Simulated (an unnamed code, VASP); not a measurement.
# CsMnS2: VASP beside the unnamed code, part 2 of 2

Aim: how closely do two programs agree when they are given the same cell, functional and k mesh? The cell is taken from a series of runs on this material, whose earlier steps may have relaxed, scaled, displaced or heated it; both programs get it as it stands.

VASP 6.6.1 and the unnamed code.

So far: Starting point; the unnamed code: single point, HSE06.

The structure was built from a prototype and need not be the compound's stable phase.

## Step 3: VASP: single point, HSE06

Level of this step: HSE06, spin-polarised from a ferromagnetic start; plane waves and PAW (Cs_sv, Mn_pv, S) (VASP).

The same cell, functional, mesh and smearing now go to VASP, with its own data sets.

Lines of VASP's logs that name or quote its potential files are left out.

The run reads the wave functions of an earlier VASP run, which isn't shown here.

Input file INCAR:

```
SYSTEM = CsMnS2
PREC = Accurate
ENCUT = 400
EDIFF = 1E-06
NELM = 100
ISMEAR = -1
SIGMA = 0.05
LREAL = .FALSE.
ALGO = Normal
LHFCALC = .TRUE.
AEXX = 0.25
GGA = PE
HFSCREEN = 0.208
LASPH = .TRUE.
NBANDS = 51
ISPIN = 2
MAGMOM = 0.01 0.01 4.16 4.16 -0.23 -0.23 -0.24 -0.24
LMAXMIX = 4
PRECFOCK = Fast
LORBIT = 11
LWAVE = .FALSE.
LCHARG = .FALSE.
KPAR = 8
NCORE = 2
ISIF = 2
```

Input file POSCAR:

```
CsMnS2
1.0
    3.9569837700      0.0000000000      0.0000000000
   -1.9784918850      1.9784918850      7.2835445270
    0.0000000000     -7.9139675400      0.0000000000
Cs Mn S
2 2 4
Direct
    0.0000000000      0.0000000000      0.5000000000
    0.0000000000      0.0000000000      0.0000000000
    0.7500000000      0.5000000000      0.6250000000
    0.7500000000      0.5000000000      0.1250000000
    0.6565813180      0.3131626360      0.8282906590
    0.6565813180      0.3131626360      0.3282906590
    0.3434186820      0.6868373640      0.6717093410
    0.3434186820      0.6868373640      0.1717093410
```

Input file KPOINTS:

```
Automatic mesh
0
Gamma
5 5 3
0 0 0
```

PAW data sets: Cs_sv, Mn_pv and S (PBE family, release 64).

On the command line:

```
> mpirun -np 16 vasp_std
```

Numbers of over 12 decimals in the logs are rounded to 6 here.

What it wrote:

```text
[banner, memory and clock lines left out]
running   16 mpi-ranks, on    1 nodes
 distrk:  each k-point on    2 cores,    8 groups
 distr:  one band on    2 cores,    1 groups

 POSCAR found type information on POSCAR CsMnS
 POSCAR found :  3 types and       8 ions
 LDA part: xc-table for (Slater+PW92), standard interpolation
 found WAVECAR, reading the header
 POSCAR, INCAR and KPOINTS ok, starting setup
 FFT: planning ... GRIDC
 FFT: planning ... GRID_SOFT
 FFT: planning ... GRID
 reading WAVECAR
 the WAVECAR file was read successfully
 initial charge from wavefunction
 entering main loop
       N       E                     dE             d eps       ncg     rms          rms(c)
DAV:   1    -0.552657387376E+02   -0.55266E+02   -0.16008E+00  5437   0.118E+01    0.492E+00
DAV:   2    -0.555298337091E+02   -0.26409E+00   -0.68081E-01  6295   0.465E+00    0.421E+00
DAV:   3    -0.555895930262E+02   -0.59759E-01   -0.23180E-01  6220   0.234E+00    0.263E+00
DAV:   4    -0.556177312566E+02   -0.28138E-01   -0.89280E-02  6191   0.896E-01    0.164E+00
DAV:   5    -0.556374569859E+02   -0.19726E-01   -0.72816E-02  6170   0.560E-01    0.116E+00
DAV:   6    -0.556480725275E+02   -0.10616E-01   -0.48184E-02  6249   0.517E-01    0.875E-01
DAV:   7    -0.556521545912E+02   -0.40821E-02   -0.24334E-02  6097   0.393E-01    0.645E-01
DAV:   8    -0.556535374386E+02   -0.13828E-02   -0.11347E-02  6016   0.259E-01    0.489E-01
DAV:   9    -0.556535466730E+02   -0.92343E-05   -0.51411E-03  5852   0.187E-01    0.334E-01
DAV:  10    -0.556532576232E+02    0.28905E-03   -0.19591E-03  6000   0.117E-01    0.214E-01
DAV:  11    -0.556530625845E+02    0.19504E-03   -0.45359E-04  5876   0.581E-02    0.136E-01
DAV:  12    -0.556529720461E+02    0.90538E-04   -0.12026E-04  5519   0.335E-02    0.812E-02
DAV:  13    -0.556529485410E+02    0.23505E-04   -0.59602E-05  5349   0.223E-02    0.431E-02
DAV:  14    -0.556529458803E+02    0.26608E-05   -0.18677E-05  5434   0.126E-02    0.236E-02
DAV:  15    -0.556529469294E+02   -0.10491E-05   -0.83570E-06  4908   0.779E-03    0.138E-02
DAV:  16    -0.556529483608E+02   -0.14314E-05   -0.41312E-06  4195   0.526E-03    0.815E-03
DAV:  17    -0.556529488132E+02   -0.45246E-06   -0.18652E-06  3672   0.434E-03
   1 F= -.55652949E+02 E0= -.55643533E+02  d E =-.188317E-01  mag=     8.0000
```

From OUTCAR (step 3):

```text
ion  position               nearest neighbor table
   1  0.000  0.000  0.500-
   2  0.000  0.000  0.000-
   3  0.750  0.500  0.625-   5 2.40   7 2.40   7 2.40   6 2.40
   4  0.750  0.500  0.125-   6 2.40   8 2.40   8 2.40   5 2.40
   5  0.657  0.313  0.828-   3 2.40   4 2.40
   6  0.657  0.313  0.328-   4 2.40   3 2.40
   7  0.343  0.687  0.672-   3 2.40   3 2.40
   8  0.343  0.687  0.172-   4 2.40   4 2.40

  LATTYP: Found a base centered monoclinic cell.
 ALAT       =    15.0949595582
 B/A-ratio  =     0.2621394085
 C/A-ratio  =     0.5242788170
 COS(beta)  =    -0.2621394085

 Subroutine GETGRP returns: Found  2 space group operations
 (whereof  2 operations were pure point group operations)

The static configuration has the point symmetry C_1h.

 Found     24 irreducible k-points:

   k-points           NKPTS =     24   k-points in BZ     NKDIM =     75   number of bands    NBANDS=     51

   dimension x,y,z NGX =    28 NGY =   54 NGZ =   54
   dimension x,y,z NGXF=    56 NGYF=  108 NGZF=  108

   ENCUT  =  400.0 eV  29.40 Ry    5.42 a.u.   6.45 12.72 12.91*2*pi/ulx,y,z

   NELECT =      68.0000    total number of electrons

 k-points in reciprocal lattice and weights: Automatic mesh
   0.00000000  0.00000000  0.00000000       0.013
   0.20000000 -0.00000000  0.00000000       0.053
   0.40000000  0.00000000  0.00000000       0.053
   0.00000000  0.20000000  0.00000000       0.027
   0.20000000  0.20000000  0.00000000       0.053
   0.40000000  0.20000000  0.00000000       0.053
  -0.40000000  0.20000000  0.00000000       0.027
   0.00000000  0.40000000  0.00000000       0.027
   0.20000000  0.40000000  0.00000000       0.027
[...]
0.20000000 -0.40000000  0.33333333       0.053
   0.00000000 -0.20000000  0.33333333       0.027

  exchange ACFDT corr.  =         0.00000000  see jH, gK, PRB 81, 115126

 average (electrostatic) potential at core
       1 -43.6461       2 -43.6461       3 -65.5270       4 -65.5270       5 -84.6174
       6 -84.6174       7 -84.6807       8 -84.6807

 E-fermi :   1.9039

 spin component 1
 k-point     1 :       0.0000    0.0000    0.0000
  band No.  band energies     occupation
    ...
     32       0.7411      1.00000
     33       0.7564      1.00000
     34       1.2445      1.00000
     35       1.4403      0.99991
     36       1.6423      0.99468
     37       2.0806      0.02835
     38       2.4613      0.00001
     39       2.8902      0.00000
     40       2.8907      0.00000
     41       5.8167      0.00000
    ...

 k-point     2 :       0.2000   -0.0000    0.0000
  band No.  band energies     occupation
    ...
     34       1.0453      1.00000
     35       1.0514      1.00000
     36       1.2433      1.00000
     37       1.6819      0.98834
     38       1.8179      0.84821
     39       2.0583      0.04362
     40       2.7740      0.00000
     41       6.7253      0.00000
     42       6.9279      0.00000
     43       7.5559      0.00000
    ...

 k-point     3 :       0.4000    0.0000    0.0000
  band No.  band energies     occupation
    ...
     35       0.9116      1.00000
     36       1.0040      1.00000
     37       1.2778      1.00000
     38       1.5189      0.99955
     39       1.5719      0.99870
     40       2.5428      0.00000
     41       6.6463      0.00000
     42       6.7669      0.00000
     43       7.3903      0.00000
     44       7.8352      0.00000
    ...

 k-point     4 :       0.0000    0.2000    0.0000
  band No.  band energies     occupation
    ...
     33       0.7979      1.00000
     34       1.2588      1.00000
     35       1.4290      0.99993
     36       1.6423      0.99468
     37       1.8087      0.87027
     38       2.4613      0.00001
     39       2.8424      0.00000
     40       2.8431      0.00000
     41       6.1344      0.00000
     42       6.2605      0.00000
    ...

 k-point     5 :       0.2000    0.2000    0.0000
  band No.  band energies     occupation
    ...
     34       1.0495      1.00000
     35       1.0862      1.00000
     36       1.2544      1.00000
     37       1.5527      0.99911
     38       1.8176      0.84886
     39       2.1986      0.00275
     40       2.7434      0.00000
     41       6.5009      0.00000
     42       7.0829      0.00000
     43       7.5094      0.00000
    ...

 k-point     6 :       0.4000    0.2000    0.0000
  band No.  band energies     occupation
    ...
     35       0.9283      1.00000
     36       1.0034      1.00000
     37       1.4230      0.99993
     38       1.5623      0.99892
     39       1.5863      0.99826
     40       2.5715      0.00000
     41       6.6107      0.00000
     42       6.7581      0.00000
     43       7.0714      0.00000
     44       7.4960      0.00000
    ...

  Total       -1.6194402     -1.9079530     -0.3984930      0.0000000      0.0037507      0.0000000
  in kB      -11.3755966    -13.4022258     -2.7991746      0.0000000      0.0263467      0.0000000
  external PRESSURE =      -9.1923323 kB  Pullay stress =       0.0000000 kB

  energy-cutoff  :      400.00
  volume of cell :      228.09
      direct lattice vectors                 reciprocal lattice vectors
     3.956983770  0.000000000  0.000000000     0.252717741  0.000000000  0.068647895
    -1.978491885  1.978491885  7.283544527     0.000000000  0.000000000  0.137295790
     0.000000000 -7.913967540  0.000000000     0.000000000 -0.126358871  0.034323948

 POSITION                                       TOTAL-FORCE (eV/Angst)
 -----------------------------------------------------------------------------------
      0.00000     -3.95698      0.00000        -0.000000      0.000020      0.018077
      0.00000      0.00000      0.00000        -0.000000      0.000020      0.018077
      1.97849     -3.95698      3.64177        -0.000000     -0.000052     -0.021338
      1.97849      0.00000      3.64177        -0.000000     -0.000052     -0.021338
      1.97849     -5.93548      2.28093         0.000000      0.000136      0.042926
      1.97849     -1.97849      2.28093         0.000000      0.000136      0.042926
      0.00000     -3.95698      5.00261         0.000000     -0.000105     -0.039664
      0.00000     -0.00000      5.00261         0.000000     -0.000105     -0.039664
 -----------------------------------------------------------------------------------
    total drift:                                0.000004     -0.000076      0.000349

  FREE ENERGIE OF THE ION-ELECTRON SYSTEM (eV)
  ---------------------------------------------------
  free  energy   TOTEN  =       -55.6529488132 eV

  energy  without entropy=      -55.6341171043  energy(sigma->0) =      -55.64353296

 total charge
# of ion       s       p       d       tot
------------------------------------------
    1        2.149   4.735   0.037   6.921
    2        2.149   4.735   0.037   6.921
    3        0.278   6.240   4.829  11.347
    4        0.278   6.240   4.829  11.347
    5        1.329   2.382   0.000   3.711
    6        1.329   2.382   0.000   3.711
    7        1.330   2.379   0.000   3.709
    8        1.330   2.379   0.000   3.709
--------------------------------------------------
tot         10.170  31.473   9.732  51.375

 magnetization (x)
# of ion       s       p       d       tot
------------------------------------------
    1        0.001  -0.002   0.004   0.002
    2        0.001  -0.002   0.004   0.002
    3        0.041   0.061   4.227   4.329
    4        0.041   0.061   4.227   4.329
    5       -0.004  -0.221   0.000  -0.225
    6       -0.004  -0.221   0.000  -0.225
    7       -0.005  -0.233   0.000  -0.238
    8       -0.005  -0.233   0.000  -0.238
--------------------------------------------------
tot          0.067  -0.791   8.461   7.736

[... 6 further parts left out ...]
```

The magnetic state follows from one typed start and may not be the lowest. The k-mesh is coarse for a metal.

## Step 4: Differences

Known differences besides the potentials themselves: exact exchange at q = 0 is treated differently, which shows on coarse meshes; VASP keeps PBE cores, the unnamed code makes them for the functional; the data sets hold 72 valence electrons in the unnamed code (on its default PAW (the set named soft_2) files) and 68 in VASP; the cutoff is 420 eV in the unnamed code and 400 eV in VASP; VASP takes a coarser grid for exact exchange (PRECFOCK = Fast); site moments are counted in spheres of each program's own size. Total energies have different zeros and are not compared.

The two programs side by side:

```
          quantity  unnamed  VASP  difference
 total moment (μB)    8.00   8.00        0.00
moment on Mn4 (μB)    4.16   4.33       -0.17
moment on Mn3 (μB)    4.16   4.33       -0.17
 moment on S7 (μB)   -0.24  -0.24        0.00
 moment on S8 (μB)   -0.24  -0.24        0.00
 moment on S6 (μB)   -0.23  -0.23        0.00
 moment on S5 (μB)   -0.23  -0.23        0.00
```

## Step 5: Results

- difference in total moment (single point, HSE06): 0 μB

The difference in total moment is 0 μB (single point, HSE06). The data sets hold unlike numbers of valence electrons (72 in the unnamed code and 68 in VASP), so part of the differences may come from the potentials. How closely two codes agree says nothing of how well the functional describes the real material.

[Lines on the potential files, build, host, timing and source positions are cut from VASP's logs without a mark.]

[Logs are printed without paths, hosts, clocks, repeated set-up lines and the standing remarks that a program may print on its own settings, such as how far it seeks lower states.]

[Hosts, paths, dates, database ids (printed as entryN), source tags and the programs' standing remarks are cut or masked in the printed files.]

[VASP runs that did not converge can be left out without a line of their own.]
